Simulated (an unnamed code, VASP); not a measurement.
# Cross-check of H15C19 (amorphous poly(p-phenylene) at 300 K) between VASP and the unnamed code

One calculation is typed for both programs; each brings its own data sets. How far apart do they land? Of the first pair: The structure shown is the start of the unnamed-code relaxation below; VASP solves that cell, so the two are compared at the walk's first step.

Method: plane waves, with VASP 6.6.1 beside it; PBE with D3(BJ), in the unnamed code.

## (1) Set-up

The cell holds 136 atoms: 76 C and 60 H. Cell: a = 11.455 Å, b = 10.329 Å, c = 11.073 Å, α = 90.9°, β = 91.1°, γ = 91.3°. As first built, before any earlier steps moved the atoms or strained the cell (in the runner's words): 2 poly(p-phenylene) chains of 6 units placed at random, at 1.2 g/cm^3; overlaps pushed apart, then 20 ps at 800 K with MMFF94 bonds, angles, torsions, charges and radii (Halgren, J. Comput. Chem. 17, 490 (1996)) in harmonic and 12-6 forms; charges of ions scaled by 0.8. Snapshot after 30 ps at 300 K and fixed volume.

## (2) the unnamed code: relaxation, PBE with D3(BJ)

The unnamed code runs on its default PAW (the set named soft_2) files.

The two programs are compared at the cell with which this relaxation starts, whose forces are those of its first step.

Contents of input.yaml:

```yaml
crystal:
  lattice:
    - [11.45387, -0.12025, -0.10767]
    - [-0.12025, 10.32831, -0.08152]
    - [-0.10767, -0.08152, 11.07211]
  atoms:
    - { symbol: C, position: [0.42116, 0.7841, 0.82252] }
    - { symbol: C, position: [0.3432, 0.89412, 0.84713] }
    - { symbol: C, position: [0.28603, 0.9047, 0.95612] }
    - { symbol: C, position: [0.21299, 0.00579, 0.97946] }
    - { symbol: C, position: [0.19394, 0.10143, 0.89438] }
    - { symbol: C, position: [0.2516, 0.09076, 0.78545] }
    - { symbol: C, position: [0.3244, 0.98931, 0.76243] }
    - { symbol: C, position: [0.10889, 0.20204, 0.9156] }
    - { symbol: C, position: [0.08193, 0.24268, 0.03205] }
    - { symbol: C, position: [0.98838, 0.32039, 0.05273] }
    - { symbol: C, position: [0.91562, 0.35971, 0.95844] }
    - { symbol: C, position: [0.95081, 0.33139, 0.84166] }
    - { symbol: C, position: [0.0453, 0.25479, 0.82074] }
    - { symbol: C, position: [0.8014, 0.4137, 0.98209] }
    - { symbol: C, position: [0.73509, 0.47648, 0.89509] }
    - { symbol: C, position: [0.62184, 0.51146, 0.91701] }
    - { symbol: C, position: [0.57134, 0.48953, 0.02843] }
    - { symbol: C, position: [0.63893, 0.43169, 0.11685] }
    - { symbol: C, position: [0.75002, 0.39242, 0.093] }
    - { symbol: C, position: [0.45181, 0.52591, 0.05491] }
    - { symbol: C, position: [0.4295, 0.60042, 0.15699] }
    - { symbol: C, position: [0.31829, 0.64042, 0.18033] }
    - { symbol: C, position: [0.22393, 0.60613, 0.10446] }
    - { symbol: C, position: [0.24588, 0.5254, 0.00583] }
    - { symbol: C, position: [0.35753, 0.48716, 0.98103] }
    - { symbol: C, position: [0.10889, 0.66129, 0.12303] }
    - { symbol: C, position: [0.02846, 0.66899, 0.02775] }
    - { symbol: C, position: [0.92461, 0.73136, 0.04095] }
    - { symbol: C, position: [0.89762, 0.79355, 0.14872] }
    - { symbol: C, position: [0.97575, 0.7824, 0.24565] }
[... 100 atom lines left out ...]
    - { symbol: H, position: [0.91145, 0.28392, 0.34027] }
    - { symbol: H, position: [0.73957, 0.20984, 0.66945] }
    - { symbol: H, position: [0.62353, 0.40325, 0.64218] }
    - { symbol: H, position: [0.86116, 0.0296, 0.47724] }
    - { symbol: H, position: [0.91159, 0.08885, 0.61764] }
    - { symbol: H, position: [0.9897, 0.12539, 0.4861] }
kpoints:
  mp_grid: { grid: [1, 1, 1] }
hamiltonian:
  xc: pbe
  dispersion: d3bj
scf:
  occupations: { method: fixed }
output:
  forces: true
  eigenvalues: true
  stress: true
relax:
  f_tol: 0.05
  max_steps: 70
```

Command:

```
dft run input.yaml --threads 4 --pin off --max-ram 8192MiB --backend cpu --events-out ev --progress --plain --runs-dir out
```

Numbers of over 12 decimals in the logs are rounded to 6 here.

Output:

```text
Warning: output.stress: scf.convergence.dr2_threshold = 1e-7 eV (the SCF's general default) is looser than the 1.08e-8 eV advised for a printed stress (1e-10 eV for each atom of the cell: 136, of which 108 are counted). What an SCF threshold leaves in a stress goes as its square root, and in the free energy as the threshold itself, and one threshold admits the most on a small cell: [figures from the program's tests c [...]
Engine: dft, x86_64-unknown-linux-gnu
Pseudopotentials: kind: paw
Pseudopotential: C, paw, valence charge 4, recommended cutoff 420 eV (normal), C.paw
Pseudopotential: H, paw, valence charge 1, recommended cutoff 420 eV (normal), H.paw
Functional definition: PBE
  parameter kappa = 0.804
  parameter beta = 0.066725
  exchange = pbe_x(kappa = kappa, mu = beta*pi^2/3)
  correlation = pbe_c(beta = beta)
Crystal: 136 atoms, lattice volume = 1309.463 Å³
Basis set: ecut = 420 eV, 25591 PW (Γ), exchange–correlation on 160×144×150 points (8 copies of the dense FFT grid, shifted against one another)
Bands: 318, of which v1, the nominal top of the filled ones, is band 182 counted from 1 (181 counted from 0)
Symmetry: 1 space group operations
Space group: P1 (ITA 1), of the structure as read, at distance tolerance 1.1e-4 Å
k-points: 1
Non-local potential: C, projectors of the file, l = 0: 2, l = 1: 2, l = 2: 1
Non-local potential: H, projectors of the file, l = 0: 2, l = 1: 1
PAW form: soft (Blöchl's): semilocal exchange-correlation on the pseudo side does not see the compensation charge
PAW one-centre angular grid: C, 110 points (default); XC on 64 Gauss nodes
PAW one-centre angular grid: H, 110 points (default); XC on 64 Gauss nodes
Initial density: superposition of atomic densities (neutral atoms: chi_scale 0, normalization atom), corrected by the library's trained network
Initial wavefunctions: pseudopotential atomic-orbital guess
Functional: x = pbe(κ = 0.804, μ = 0.219515), c = pbe(β = 0.066725)
SCF iter   1: F=—  HF=-20035.608847 eV  |F-HF|=—  |Δ(HF+E_count)|=         —  Δρ=3.45e-3  dr2=2.11e-1  ethr=1.77e-3  ⟨swp⟩=5.0  Hψ=1101  notcnv=0  defer=134
preconditioner: auto → Resta (q_TF=auto, 2.204 Å⁻¹)  ε∞=2.6  [insulator: Δε(μ)=2.765 eV  Ē_g=15.362 eV  n_scr=242 (ndim 8)  ℏωp=19.6 eV  f_vac=0.152  ε∞_Penn≈2.6]
SCF iter   2: F=—  HF=-20035.593056 eV  |F-HF|=—  |Δ(HF+E_count)|=   1.58e-2  Δρ=1.69e-3  dr2=3.73e-2  ethr=5.81e-5  ⟨swp⟩=3.0  Hψ=550  notcnv=0  defer=134
SCF iter   3: F=—  HF=-20035.602324 eV  |F-HF|=—  |Δ(HF+E_count)|=   9.27e-3  Δρ=6.20e-4  dr2=6.14e-3  ethr=1.03e-5  ⟨swp⟩=2.0  Hψ=304  notcnv=0  defer=134
SCF iter   4: F=—  HF=-20035.603900 eV  |F-HF|=—  |Δ(HF+E_count)|=   1.58e-3  Δρ=1.82e-4  dr2=7.58e-4  ethr=1.69e-6  ⟨swp⟩=2.0  Hψ=332  notcnv=0  defer=134
SCF iter   5: F=—  HF=-20035.604147 eV  |F-HF|=—  |Δ(HF+E_count)|=   2.47e-4  Δρ=7.36e-5  dr2=1.25e-4  ethr=2.08e-7  ⟨swp⟩=2.0  Hψ=332  notcnv=0  defer=134
SCF iter   6: F=-20035.604172 eV  HF=-20035.604169 eV  |F-HF|=2.71e-6  |Δ(HF+E_count)|=   2.20e-5  Δρ=2.82e-5  dr2=1.36e-5  ethr=1.72e-8  ⟨swp⟩=18.0  Hψ=2474  notcnv=0
SCF 1 converged in 6 iterations: F = -20035.604172 eV  dr2 = 1.36e-5
  greatest PAW one-centre occupation: 0.685 electrons in one spin orbital (limit 2), on the C atom at site 18 (counted from 0), in its partial waves of l = 0
relax step   1: F+E_penalty+E_count = -20035.60417195 eV  Δ(F+E_penalty+E_count) = +0.000e0 eV  max|allowed force component| = 3.884e-1 eV/Å  Δτ_max = 0.0000 Å  (6 SCF iters, dr2 threshold 6.25e-5 eV, accepted)
Initial density: handed on by an earlier stage of this run
Initial wavefunctions: those handed on with the density
iter 1 solved again at ethr=4.04e-4 eV; its pass at ethr=3.10e-3 eV (dr2=1.47e0 eV) is discarded
SCF iter   1: F=—  HF=-20036.467043 eV  |F-HF|=—  |Δ(HF+E_count)|=         —  Δρ=1.48e-2  dr2=1.49e0  ethr=4.04e-4  ⟨swp⟩=1.0  Hψ=1088  notcnv=0  defer=132
[...]
- { symbol: C, position: [0.971601, 0.786088, 0.248200] }
    - { symbol: C, position: [0.074199, 0.717568, 0.236725] }
    - { symbol: C, position: [0.787455, 0.876123, 0.157103] }
    - { symbol: C, position: [0.681193, 0.832428, 0.103931] }
    - { symbol: C, position: [0.581945, 0.907222, 0.109557] }
    - { symbol: C, position: [0.584207, 0.029065, 0.167281] }
    - { symbol: C, position: [0.690335, 0.072836, 0.219806] }
    - { symbol: C, position: [0.790154, 0.998015, 0.215027] }
    - { symbol: C, position: [0.476044, 0.108354, 0.173221] }
    - { symbol: H, position: [0.441943, 0.763887, 0.723104] }
    - { symbol: H, position: [0.387173, 0.684581, 0.853345] }
    - { symbol: H, position: [0.510433, 0.790212, 0.865764] }
    - { symbol: H, position: [0.299549, 0.822278, 0.021936] }
    - { symbol: H, position: [0.169748, 0.00245655, 0.063752] }
    - { symbol: H, position: [0.243329, 0.158987, 0.714251] }
    - { symbol: H, position: [0.369514, 0.976093, 0.671666] }
    - { symbol: H, position: [0.140597, 0.209788, 0.108890] }
    - { symbol: H, position: [0.975269, 0.350396, 0.146106] }
    - { symbol: H, position: [0.903585, 0.364138, 0.763466] }
    - { symbol: H, position: [0.070425, 0.228345, 0.726316] }
    - { symbol: H, position: [0.774425, 0.499891, 0.807291] }
    - { symbol: H, position: [0.571903, 0.559729, 0.846912] }
    - { symbol: H, position: [0.603714, 0.412119, 0.206846] }
    - { symbol: H, position: [0.799982, 0.337593, 0.161785] }
    - { symbol: H, position: [0.500680, 0.630485, 0.220295] }
    - { symbol: H, position: [0.303658, 0.702162, 0.262117] }
    - { symbol: H, position: [0.171596, 0.489992, 0.948009] }
    - { symbol: H, position: [0.370737, 0.421517, 0.904697] }
    - { symbol: H, position: [0.045312, 0.629705, 0.940458] }
    - { symbol: H, position: [0.861020, 0.740349, 0.963930] }
    - { symbol: H, position: [0.951178, 0.829868, 0.335403] }
    - { symbol: H, position: [0.130900, 0.707578, 0.316039] }
    - { symbol: H, position: [0.676189, 0.737449, 0.059603] }
[...]
- { symbol: C, position: [0.585212, 0.169393, 0.882956] }
    - { symbol: C, position: [0.671754, 0.071432, 0.843032] }
    - { symbol: C, position: [0.783579, 0.064856, 0.895295] }
    - { symbol: C, position: [0.864375, 0.977011, 0.852821] }
    - { symbol: C, position: [0.835578, 0.890586, 0.757202] }
    - { symbol: C, position: [0.722570, 0.896174, 0.705963] }
    - { symbol: C, position: [0.643163, 0.984995, 0.747834] }
    - { symbol: C, position: [0.918935, 0.796007, 0.710705] }
    - { symbol: C, position: [0.877448, 0.679646, 0.656202] }
    - { symbol: C, position: [0.953325, 0.589457, 0.610261] }
    - { symbol: C, position: [0.074754, 0.610568, 0.617600] }
    - { symbol: C, position: [0.116935, 0.726039, 0.672660] }
    - { symbol: C, position: [0.040586, 0.817204, 0.717815] }
    - { symbol: C, position: [0.151044, 0.508025, 0.573042] }
    - { symbol: C, position: [0.249083, 0.469332, 0.640053] }
[...]
- { symbol: C, position: [0.456284, 0.684987, 0.487791] }
    - { symbol: C, position: [0.703943, 0.448733, 0.473453] }
    - { symbol: C, position: [0.789315, 0.414314, 0.390331] }
    - { symbol: C, position: [0.854546, 0.303466, 0.405524] }
    - { symbol: C, position: [0.840155, 0.224108, 0.505896] }
    - { symbol: C, position: [0.756975, 0.260173, 0.590596] }
    - { symbol: C, position: [0.689527, 0.369362, 0.574264] }
    - { symbol: C, position: [0.910985, 0.104976, 0.522501] }
[...]
- { symbol: H, position: [0.366677, 0.685264, 0.519347] }
    - { symbol: H, position: [0.804015, 0.475515, 0.312638] }
    - { symbol: H, position: [0.919468, 0.278213, 0.338721] }
    - { symbol: H, position: [0.745706, 0.201811, 0.670845] }
    - { symbol: H, position: [0.627200, 0.396031, 0.643124] }
    - { symbol: H, position: [0.867350, 0.019771, 0.479214] }
    - { symbol: H, position: [0.922639, 0.082396, 0.618282] }
    - { symbol: H, position: [0.997337, 0.116495, 0.482171] }
```

It took 34 s on 4 threads of Intel Xeon Platinum 8559C (Emerald Rapids), shared host; peak memory 1.5 GiB.

In the SCF lines HF is the Harris–Foulkes energy and dr2 the Hartree energy of the density residual, in eV; the loop may stop once dr2 is under the threshold and the program's other checks hold. Hψ counts applications of the Hamiltonian.

## (3) VASP: single point, PBE with D3(BJ), start cell, pair 1

The same cell, functional and mesh now go to VASP, with its own data sets.

Lines of VASP's logs that name or quote its potential files are left out.

Contents of INCAR:

```
SYSTEM = H15C19
PREC = Accurate
ENCUT = 520
EDIFF = 1E-06
NELM = 120
ISMEAR = 0
SIGMA = 0.01
LREAL = Auto
ALGO = Normal
GGA = PE
IVDW = 12
NBANDS = 277
LORBIT = 11
LWAVE = .FALSE.
LCHARG = .FALSE.
ISIF = 2
LASPH = .TRUE.
GGA_COMPAT = .FALSE.
EFERMI = MIDGAP
```

Contents of POSCAR:

```
H15C19
1.0
   11.4538700000     -0.1202500000     -0.1076700000
   -0.1202500000     10.3283100000     -0.0815200000
   -0.1076700000     -0.0815200000     11.0721100000
C H
76 60
Direct
    0.4211632162      0.7840970071      0.8225230992
    0.3431965271      0.8941179725      0.8471321606
    0.2860287068      0.9047015168      0.9561183892
    0.2129895269      0.0057858142      0.9794613892
    0.1939427448      0.1014329840      0.8943779128
    0.2515990786      0.0907587659      0.7854499574
    0.3244016747      0.9893063200      0.7624270875
    0.1088870128      0.2020401359      0.9155973140
    0.0819315579      0.2426791321      0.0320539422
    0.9883824390      0.3203865465      0.0527304234
    0.9156163262      0.3597136958      0.9584359504
    0.9508115693      0.3313947284      0.8416633487
    0.0453041521      0.2547904480      0.8207422447
    0.8013963099      0.4137005863      0.9820902441
    0.7350939874      0.4764828381      0.8950859819
    0.6218367941      0.5114612766      0.9170110748
    0.5713376785      0.4895303570      0.0284338254
    0.6389274875      0.4316927656      0.1168508005
    0.7500174707      0.3924234695      0.0930034783
    0.4518083268      0.5259143632      0.0549144419
    0.4294970752      0.6004220148      0.1569881759
    0.3182878169      0.6404218050      0.1803339413
    0.2239273842      0.6061343110      0.1044626842
    0.2458825871      0.5254046702      0.0058259146
    0.3575306134      0.4871626522      0.9810333189
    0.1088861001      0.6612914585      0.1230327594
    0.0284563149      0.6689946772      0.0277544513
    0.9246093197      0.7313609193      0.0409473197
    0.8976212736      0.7935531139      0.1487193798
    0.9757516356      0.7823989936      0.2456478796
[... 100 atom lines left out ...]
    0.9114542353      0.2839226356      0.3402677223
    0.7395677808      0.2098413656      0.6694510379
    0.6235302998      0.4032537935      0.6421819108
    0.8611625700      0.0296039975      0.4772382763
    0.9115858341      0.0888498044      0.6176413965
    0.9897018650      0.1253872844      0.4861027186
```

Contents of KPOINTS:

```
Automatic mesh
0
Gamma
1 1 1
0 0 0
```

PAW data sets: C and H (PBE family, release 64).

Command:

```
export OMP_NUM_THREADS=3
mpirun -np 1 vasp_gam
```

Output:

```text
[banner, memory and clock lines left out]
running    1 mpi-ranks, on    1 nodes
[...]
Offloading initialized ...    1 GPUs detected
[...]
LDA part: xc-table for (Slater+PW92), standard interpolation
 POSCAR, INCAR and KPOINTS ok, starting setup
[...]
entering main loop
       N       E                     dE             d eps       ncg     rms          rms(c)
DAV:   1     0.246668591657E+04    0.24667E+04   -0.19054E+05   562   0.123E+03
DAV:   2    -0.693683338509E+03   -0.31604E+04   -0.29761E+04   703   0.288E+02
DAV:   3    -0.984537331568E+03   -0.29085E+03   -0.28749E+03   684   0.881E+01
DAV:   4    -0.992007278040E+03   -0.74699E+01   -0.74416E+01   708   0.160E+01
[...]
DAV:  15    -0.905092639616E+03    0.46560E-05   -0.49154E-05   652   0.166E-02    0.988E-03
DAV:  16    -0.905092637254E+03    0.23625E-05   -0.13643E-05   660   0.108E-02    0.521E-03
DAV:  17    -0.905092637789E+03   -0.53498E-06   -0.52234E-06   700   0.739E-03
   1 F= -.91583300E+03 E0= -.91583300E+03  d E =0.000000E+00
```

[end of part 1 of 2]

[Lines on the potential files, build, host, timing and source positions are cut from VASP's logs without a mark.]

[Logs are printed without paths, hosts, clocks, repeated set-up lines and the standing remarks that a program may print on its own settings, such as how far it seeks lower states.]

[Hosts, paths, dates, database ids (printed as entryN), source tags and the programs' standing remarks are cut or masked in the printed files.]

[VASP runs that did not converge can be left out without a line of their own.]

[The MMFF94 radii named for the starting cell were scaled by 0.96; in molecules described by MMFF94, hydrogen bound to N, O or S took a small fixed 12-6 site in their place.]
